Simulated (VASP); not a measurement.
# Si (I4/mmm) in VASP: further runs

One crystal, Si, is run at these levels: PBE; tasks: single point, relaxation of cell and atoms.

All numbers are computed with VASP 6.6.1; they aren't measurements. Logs are shortened: lines on timing, memory, paths and dates and some standing lists are left out, and cuts for length are marked.

### Step 1. The structure

The structure is tetragonal, space group I4/mmm (No. 139). The conventional cell has a = 3.283 Å, b = 3.283 Å, c = 2.637 Å, α = 90.00°, β = 90.00°, γ = 90.00°. Si (site symmetry 4/mmm) is surrounded by 10 Si at 2.64 to 2.67 Å.

This isn't the form of Si at room conditions, which is diamond.

### Step 2. Single point, PBE

Contents of INCAR:

```
PREC = Accurate
ENCUT = 520
EDIFF = 1E-6
ISMEAR = -1
SIGMA = 0.15
LREAL = F
LASPH = T
NELM = 100
ALGO = Normal
ISIF = 2
LWAVE = F
LCHARG = F
GGA = PE
NBANDS = 8
```

Contents of KPOINTS:

```
regular mesh
0
Gamma
  14 14 14
```

Contents of POSCAR:

```
Si
1.0
    2.6697334650     -0.0116603869     -0.0000001376
   -1.3570539096      2.2991340599     -0.0000001376
   -0.6563396572     -1.1437366264      2.3213568280
Si
1
Direct
    0.0000000000      0.0000000000      0.0000000000
```

Potentials or basis: VASP PAW PBE potentials, release 64 (Si).

Started as:

```bash
cat potpaw_PBE.64/Si/POTCAR > POTCAR
mpirun -np 1 vasp_std > vasp.out
```

OUTCAR:

```text
PREC = Accurate
   ENCUT = 520
   EDIFF = 1E-6
   ISMEAR = -1
   LREAL = F
   LASPH = T
   NELM = 100
   ISIF = 2
   GGA = PE

 ion  position               nearest neighbor table
   1  0.000  0.000  0.000-

  LATTYP: Found a body centered tetragonal cell.
 ALAT       =     3.2828941147
 C/A-ratio  =     0.8033640694

  Lattice vectors:

 A1 = (   2.6697334650,  -0.0116603869,  -0.0000001376)
 A2 = (  -1.3570539096,   2.2991340599,  -0.0000001376)
 A3 = (  -0.6563396572,  -1.1437366264,   2.3213568280)

Analysis of symmetry for initial positions (statically):
=====================================================================
 Subroutine PRICEL returns:
 Original cell was already a primitive cell.

 Routine SETGRP: Setting up the symmetry group for a
 body centered tetragonal supercell.

 Subroutine GETGRP returns: Found 16 space group operations
 (whereof 16 operations were pure point group operations)
 out of a pool of 16 trial point group operations.

The static configuration has the point symmetry D_4h.

Analysis of symmetry for dynamics (positions and initial velocities):
=====================================================================
 Subroutine PRICEL returns:
 Original cell was already a primitive cell.

 Routine SETGRP: Setting up the symmetry group for a
 body centered tetragonal supercell.

 Subroutine GETGRP returns: Found 16 space group operations
 (whereof 16 operations were pure point group operations)
 out of a pool of 16 trial point group operations.

The dynamic configuration has the point symmetry D_4h.

 Subroutine INISYM returns: Found 16 space group operations
 (whereof 16 operations are pure point group operations),
 and found     1 'primitive' translations

----------------------------------------------------------------------------------------

                                     Primitive cell

  volume of cell :      14.2119

  direct lattice vectors                    reciprocal lattice vectors
     2.669733465 -0.011660387 -0.000000138     0.375537362  0.221659313  0.215391245
    -1.357053910  2.299134060 -0.000000138     0.001904603  0.436070560  0.215391245
    -0.656339657 -1.143736626  2.321356828     0.000000022  0.000000039  0.430782570

  length of vectors
     2.669758929  2.669758929  2.669758929     0.486368738  0.486368738  0.430782570

  position of ions in fractional coordinates (direct lattice)
     0.000000000  0.000000000  0.000000000

  ion indices of the primitive-cell ions
   primitive index   ion index
                 1           1

----------------------------------------------------------------------------------------

 KPOINTS: regular mesh

Automatic generation of k-mesh.
 Grid dimensions read from file:
 generate k-points for:   14   14   14

 Generating k-lattice:

  Cartesian coordinates                     Fractional coordinates (reciprocal lattice)
     0.026824097  0.015832808  0.015385089     0.071428571 -0.000000000  0.000000000
     0.000136043  0.031147897  0.015385089     0.000000000  0.071428571  0.000000000
     0.000000002  0.000000003  0.030770184     0.000000000  0.000000000  0.071428571

  Length of vectors
     0.034740624  0.034740624  0.030770184

  Shift w.r.t. Gamma in fractional coordinates (k-lattice)
     0.000000000  0.000000000  0.000000000

 Subroutine IBZKPT returns following result:
 ===========================================

 Found    244 irreducible k-points:

 Following reciprocal coordinates:
            Coordinates               Weight
  0.000000  0.000000  0.000000      1.000000
  0.071429  0.000000  0.000000      8.000000
  0.142857 -0.000000  0.000000      8.000000
  0.214286 -0.000000  0.000000      8.000000
  0.285714 -0.000000  0.000000      8.000000
  0.357143 -0.000000 -0.000000      8.000000
[... 16 lines left out ...]
  0.214286  0.142857  0.000000     16.000000
  0.285714  0.142857  0.000000     16.000000
 [... further k-points ...]
   k-points           NKPTS =    244   k-points in BZ     NKDIM =    244   number of bands    NBANDS=      8
   number of dos      NEDOS =    301   number of ions     NIONS =      1
   total plane-waves  NPLWV =   8000
   dimension x,y,z NGX =    20 NGY =   20 NGZ =   20
   dimension x,y,z NGXF=    40 NGYF=   40 NGZF=   40
   ions per type =               1
   NGX,Y,Z   is equivalent  to a cutoff of  12.45, 12.45, 12.45 a.u.
   NGXF,Y,Z  is equivalent  to a cutoff of  24.91, 24.91, 24.91 a.u.
 SYSTEM =  unknown system
   PREC   = accura    normal or accurate (medium, high low for compatibility)
   ISTART =      0    job   : 0-new  1-cont  2-samecut
   ICHARG =      2    charge: 1-file 2-atom 10-const
   ISPIN  =      1    spin polarized calculation?
   LNONCOLLINEAR =      F non collinear calculations
   LSORBIT =      F    spin-orbit coupling
   LASPH  =      T    aspherical Exc in radial PAW
   ENCUT  =  520.0 eV  38.22 Ry    6.18 a.u.   4.96  4.96  4.96*2*pi/ulx,y,z
   NELM   =    100;   NELMIN=  2; NELMDL= -5     # of ELM steps
   EDIFF  = 0.1E-05   stopping-criterion for ELM
   LREAL  =      F    real-space projection
   EDIFFG = 0.1E-04   stopping-criterion for IOM
   NSW    =      0    number of steps for IOM
   IBRION =     -1    ionic relax: 0-MD 1-quasi-New 2-CG
   NFREE  =      0    steps in history (QN), initial steepest desc. (CG)
   ISIF   =      2    stress and relaxation
   ISYM   =      2    0-nonsym 1-usesym 2-fastsym
   POTIM  = 0.5000    time-step for ionic-motion
   TEBEG  =    0.0;   TEEND  =   0.0 temperature during run
   PSTRESS=    0.0 pullay stress
   NELECT =       4.0000    total number of electrons
   NUPDOWN=      -1.0000    fix difference up-down
   EMIN   =  10.00;   EMAX   =-10.00  energy-range for DOS
   EFERMI =   0.00;   METHOD = LEGACY
   ISMEAR =    -1;   SIGMA  =   0.15  broadening in eV -4-tet -1-fermi 0-gaus
   EFERMI_NEDOS =   21; number of points for ismear=-14 and -15
   IALGO  =     38    algorithm
   IMIX   =      4    mixing-type and parameters
     AMIX     =   0.40;   BMIX     =  1.00
     AMIX_MAG =   1.60;   BMIX_MAG =  1.00
  volume/ion in A,a.u.               =      14.21        95.91
  Fermi-wavevector in a.u.,A,eV,Ry     =   1.072862  2.027415 15.660750  1.151033
  Thomas-Fermi vector in A             =   2.208644
[... 36 lines left out ...]
      4      20.2255      0.00000
      5      23.1242      0.00000
      6      24.1799      0.00000
      7      25.6764      0.00000
      8      25.6764      0.00000

 k-point     2 :       0.0714    0.0000    0.0000
  band No.  band energies     occupation
      1      -4.0627      2.00000
      2      18.4559      0.00000
      3      19.7470      0.00000
      4      21.6308      0.00000
      5      21.9488      0.00000
      6      24.7141      0.00000
      7      24.8406      0.00000
      8      25.2507      0.00000

 k-point     3 :       0.1429   -0.0000    0.0000
  band No.  band energies     occupation
      1      -3.5374      2.00000
      2      17.2107      0.00000
      3      18.8314      0.00000
      4      19.1146      0.00000
      5      21.8600      0.00000
      6      24.0638      0.00000
      7      24.9200      0.00000
      8      26.4475      0.00000

 k-point     4 :       0.2143   -0.0000    0.0000
  band No.  band energies     occupation
      1      -2.6649      2.00000
      2      15.7820      0.00000
      3      16.2558      0.00000
      4      18.0648      0.00000
      5      20.3902      0.00000
      6      22.7649      0.00000
      7      27.0671      0.00000
      8      27.7216      0.00000

 k-point     5 :       0.2857   -0.0000    0.0000
  band No.  band energies     occupation
      1      -1.4497      2.00000
      2      12.5405      0.00000
      3      15.5975      0.00000
      4      17.4480      0.00000
      5      18.9228      0.00000
      6      21.5013      0.00000
      7      27.7244      0.00000
      8      29.7286      0.00000

 k-point     6 :       0.3571   -0.0000   -0.0000
  band No.  band energies     occupation
      1       0.1019      2.00000
      2       9.4923      1.99440
      3      15.2229      0.00000
      4      17.0517      0.00000
      5      17.7356      0.00000
      6      20.4704      0.00000
      7      28.0475      0.00000
      8      32.6003      0.00000

 k-point     7 :       0.4286   -0.0000    0.0000
  band No.  band energies     occupation
      1       1.9803      2.00000
      2       6.7019      2.00000
      3      15.0867      0.00000
      4      16.8504      0.00000
      5      16.9246      0.00000
      6      19.7897      0.00000
      7      28.5589      0.00000
      8      32.1584      0.00000

 k-point     8 :       0.5000    0.0000    0.0000
  band No.  band energies     occupation
      1       4.0083      2.00000
      2       4.3680      2.00000
      3      15.0744      0.00000
      4      16.6200      0.00000
      5      16.7933      0.00000
      6      19.5492      0.00000
      7      28.8807      0.00000
      8      31.5615      0.00000

 k-point     9 :       0.0714    0.0714    0.0000
  band No.  band energies     occupation
      1      -3.6740      2.00000
      2      17.6969      0.00000
      3      19.8947      0.00000
      4      19.9425      0.00000
      5      21.5909      0.00000
      6      22.8424      0.00000
      7      24.6069      0.00000
      8      26.2510      0.00000

 k-point    10 :       0.1429    0.0714    0.0000
  band No.  band energies     occupation
      1      -2.9371      2.00000
      2      16.7107      0.00000
      3      17.0525      0.00000
      4      18.5953      0.00000
      5      20.9225      0.00000
      6      22.7044      0.00000
      7      25.0455      0.00000
      8      26.3271      0.00000
[... 78 lines left out ...]
 k-point    18 :      -0.2857    0.0714   -0.0000
  band No.  band energies     occupation
      1      -2.1221      2.00000
      2      14.1081      0.00000
      3      14.6245      0.00000
      4      17.7886      0.00000
      5      20.3266      0.00000
      6      23.7958      0.00000
      7      28.0257      0.00000
      8      29.3739      0.00000

 k-point    19 :      -0.2143    0.0714    0.0000
  band No.  band energies     occupation
      1      -3.1284      2.00000
      2      14.9317      0.00000
      3      17.9090      0.00000
      4      18.6330      0.00000
      5      21.8699      0.00000
      6      24.6662      0.00000
      7      26.0907      0.00000
      8      27.6282      0.00000

 k-point    20 :      -0.1429    0.0714   -0.0000
  band No.  band energies     occupation
      1      -3.7892      2.00000
      2      16.0360      0.00000
      3      19.6209      0.00000
      4      21.0150      0.00000
      5      22.7446      0.00000
      6      24.2951      0.00000
      7      25.3190      0.00000
      8      26.7872      0.00000

 k-point    21 :      -0.0714    0.0714   -0.0000
  band No.  band energies     occupation
      1      -4.1011      2.00000
      2      17.3751      0.00000
      3      20.3114      0.00000
      4      21.5641      0.00000
      5      23.3160      0.00000
      6      23.7713      0.00000
      7      25.3623      0.00000
      8      26.7611      0.00000

 k-point    22 :       0.1429    0.1429    0.0000
  band No.  band energies     occupation
      1      -1.9912      2.00000
      2      14.9167      0.00000
      3      15.9794      0.00000
      4      16.0011      0.00000
      5      21.4843      0.00000
      6      22.6327      0.00000
      7      25.1383      0.00000
      8      25.3817      0.00000

 k-point    23 :       0.2143    0.1429    0.0000
  band No.  band energies     occupation
      1      -0.7045      2.00000
      2      12.1295      0.00002
      3      14.1399      0.00000
      4      15.4578      0.00000
      5      20.9270      0.00000
      6      22.6175      0.00000
      7      24.9372      0.00000
      8      27.1793      0.00000

 k-point    24 :       0.2857    0.1429    0.0000
  band No.  band energies     occupation
      1       0.9161      2.00000
      2       9.2232      1.99907
      3      12.8650      0.00000
      4      15.2208      0.00000
      5      20.2005      0.00000
      6      22.4168      0.00000
      7      25.2510      0.00000
      8      29.9311      0.00000

 [... further k-points ...]
[... 5 lines left out ...]
  --------------------------------------------------------------------------------------
  -------------------------------------------------------------------------------------
  Total        0.1741064      0.1713737      0.1754482     -0.0023381      0.0000000      0.0000000
  in kB       19.6278319     19.3197642     19.7790939     -0.2635889      0.0000001      0.0000000
  external PRESSURE =      19.5755633 kB  Pullay stress =       0.0000000 kB

 VOLUME and BASIS-vectors are now :
 -----------------------------------------------------------------------------
  energy-cutoff  :      520.00
  volume of cell :       14.21
      direct lattice vectors                 reciprocal lattice vectors
     2.669733465 -0.011660387 -0.000000138     0.375537362  0.221659313  0.215391245
    -1.357053910  2.299134060 -0.000000138     0.001904603  0.436070560  0.215391245
    -0.656339657 -1.143736626  2.321356828     0.000000022  0.000000039  0.430782570

 POSITION                                       TOTAL-FORCE (eV/Angst)
 -----------------------------------------------------------------------------------
      0.00000      0.00000      0.00000        -0.000000     -0.000000      0.000000
 -----------------------------------------------------------------------------------
    total drift:                                0.000000     -0.000000      0.000000

  FREE ENERGIE OF THE ION-ELECTRON SYSTEM (eV)
  ---------------------------------------------------
  free  energy   TOTEN  =        -4.9526385565 eV

  energy  without entropy=       -4.9212197566  energy(sigma->0) =       -4.93692916
```

It took 13 s on 1 thread of Intel Xeon Platinum 8259CL at 2.50GHz (Skylake/Cascade Lake), shared host; peak memory 0.13 GiB.

What came out:

| Item | Value |
| --- | --- |
| Free energy | -4.9526 eV |
| Pressure | 2.0 GPa |
| Band gap on the k mesh | none (metal or under the smearing width) |

Levels at points of the mesh, in eV from the Fermi level:
```
           k point  band 1  band 2  band 3  band 4  band 5  band 6  band 7
(0.00, 0.00, 0.00)  -14.61    9.39    9.85    9.85   12.75   13.81   15.30
(0.50, 0.00, 0.00)   -6.37   -6.01    4.70    6.25    6.42    9.18   18.51
(0.50, 0.50, 0.00)   -8.58   -7.34    9.11   11.65   11.66   11.77   17.02
(0.50, 0.50, 0.50)   -2.47   -2.47   -1.70    1.18    4.38    6.74   25.16
```

### Step 3. Relaxation of cell and atoms, PBE

This run uses another cell than the first one, of 13.98 Å³/atom, 0.984 times its volume.

Contents of INCAR:

```
PREC = Accurate ; ENCUT = 600
EDIFF = 1E-6 ; ISMEAR = -1
SIGMA = 0.15 ; LREAL = F
LASPH = T ; NELM = 60
ALGO = Normal ; ISIF = 3
LWAVE = F ; LCHARG = F
GGA = PE ; IBRION = 2
NSW = 80 ; EDIFFG = -0.01
```

KPOINTS is that of step 2.

Contents of POSCAR:

```
Si
1.0
    2.6527300000      0.0000000000      0.0000000000
   -1.3384075428      2.2903365915      0.0000000000
   -0.6571609896     -1.1451678792      2.3008056013
Si
1
Direct
    0.0000000000      0.0000000000      0.0000000000
```

Potentials or basis: VASP PAW PBE potentials, release 64 (Si).

Started as:

```bash
cat potpaw_PBE.64/Si/POTCAR > POTCAR
mpirun -np 1 vasp_std > vasp.out
```

Run time: 30 s. Hardware: 1 thread of Intel Xeon Platinum 8259CL at 2.50GHz (Skylake/Cascade Lake), shared host; peak memory 0.15 GiB.

Results (log left out):

| Quantity | Value |
| --- | --- |
| Free energy | -4.9546 eV |
| Relaxed volume | 14.53 Å³/atom |
| Relaxed cell | a = 2.690 Å, b = 2.690 Å, c = 2.690 Å, α = 104.02°, β = 104.02°, γ = 121.04° |
| Space group after relaxing (to 0.05 Å) | I4/mmm (No. 139) |
| Energy gained by relaxing | 6.1 meV/atom |
| Ionic steps | 5 |
| Pressure after relaxing | 0.0 GPa |
| Band gap on the k mesh | none (metal or under the smearing width) |

Step by step:
```tsv
step	energy change (eV)	largest force (eV/Å)	pressure (GPa)	volume (Å³)
1	0.0000	0.0000	3.49	13.98
2	-0.0056	0.0000	-0.57	14.60
3	-0.0057	0.0000	-0.06	14.52
4	-0.0060	0.0000	-0.02	14.52
5	-0.0061	0.0000	0.03	14.53
```

Final structure:
```
Si
1.0
     2.69036   -0.01733    0.00000
    -1.37236    2.31408    0.00000
    -0.65900   -1.14837    2.34207
Si
1
Cartesian
  -0.6590 -1.1484 2.3421
```

Levels at points of the mesh, in eV from the Fermi level:
```
           k point  band 1  band 2  band 3  band 4  band 5
(0.00, 0.00, 0.00)  -14.40    9.29    9.58    9.58   12.58
(0.50, 0.00, 0.00)   -6.22   -5.93    4.60    6.24    6.28
(0.50, 0.50, 0.00)   -8.53   -7.19    9.01   11.45   11.68
(0.50, 0.50, 0.50)   -2.45   -2.45   -1.84    1.26    4.43
```

### Step 4. Relaxation of cell and atoms, PBE, target pressure 2 GPa, at which the enthalpy is minimised

This run uses another cell than the first one, of 13.98 Å³/atom, 0.984 times its volume.

Contents of INCAR:

```
PREC = Accurate
ENCUT = 600
EDIFF = 1E-7
ISMEAR = -1
SIGMA = 0.15
LREAL = False
LASPH = True
NELM = 60
ALGO = Normal
ISIF = 3
LWAVE = False
LCHARG = False
GGA = PE
IBRION = 2
NSW = 80
EDIFFG = -0.01
PSTRESS = 20.0
```

Contents of KPOINTS:

```
Automatic mesh
0
Gamma
  14 14 14
```

POSCAR is that of step 3.

Started as:

```bash
cat potpaw_PBE.64/Si/POTCAR > POTCAR
mpirun -np 1 vasp_std > vasp.out
```

Run time: 33 s. Hardware: 1 thread of Intel Xeon Platinum 8259CL at 2.50GHz (Skylake/Cascade Lake), shared host; peak memory 0.15 GiB.

The run converged. Its results:

| Property | Result |
| --- | --- |
| Free energy | -4.9526 eV |
| Relaxed volume | 14.21 Å³/atom |
| Relaxed cell | a = 2.669 Å, b = 2.669 Å, c = 2.669 Å, α = 104.12°, β = 104.12°, γ = 120.80° |
| Space group after relaxing (to 0.05 Å) | I4/mmm (No. 139) |
| Energy change on relaxing (the enthalpy is what falls) | -4.2 meV/atom |
| Ionic steps | 5 |
| Pressure after relaxing | 2.0 GPa |
| Band gap on the k mesh | none (metal or under the smearing width) |

The path:
```
step  energy change (eV)  largest force (eV/Å)  pressure (GPa)  volume (Å³)
   1              0.0000                0.0000            3.49        13.98
   2             -0.0044                0.0000            1.67        14.24
   3             -0.0040                0.0000            1.89        14.21
   4             -0.0041                0.0000            1.95        14.21
   5             -0.0042                0.0000            2.00        14.21
```

Final structure:
```
CELL_PARAMETERS angstrom
2.66938 -0.01166 0.00000
-1.35687 2.29883 0.00000
-0.65625 -1.14358 2.32105
ATOMIC_POSITIONS crystal
Si 0.00000 0.00000 0.00000
```

Levels at points of the mesh, in eV from the Fermi level:
```tsv
k point	band 1	band 2	band 3	band 4	band 5	band 6
(0.00, 0.00, 0.00)	-14.62	9.39	9.86	9.86	12.75	13.81
(0.50, 0.00, 0.00)	-6.37	-6.01	4.70	6.25	6.42	9.18
(0.50, 0.50, 0.00)	-8.58	-7.34	9.11	11.65	11.67	11.77
(0.50, 0.50, 0.50)	-2.47	-2.47	-1.69	1.18	4.38	6.74
```

Caveat: the cell is relaxed towards a set pressure, so the enthalpy falls and the energy may rise.

### Step 5. Overview

```tsv
task	cell	cutoff (eV)	target pressure	gap on the mesh (eV)	pressure (GPa)
single point	I4/mmm, 14.21 Å³/atom	520	-	none	2.0
relaxation of cell and atoms	relaxed	600	-	none	0.0
relaxation of cell and atoms	relaxed to 2 GPa	600	2 GPa	none	2.0
```

Alike in all rows: level PBE; potentials or basis VASP PAW PBE potentials, release 64 (Si); no spin polarisation; k mesh 14 × 14 × 14; smearing fermi-dirac 0.15 eV.

Caveats: the cell is relaxed towards a set pressure, so the enthalpy falls and the energy may rise (some runs).

Total energies depend on the potentials used, so only differences within one code and one set of settings carry meaning.
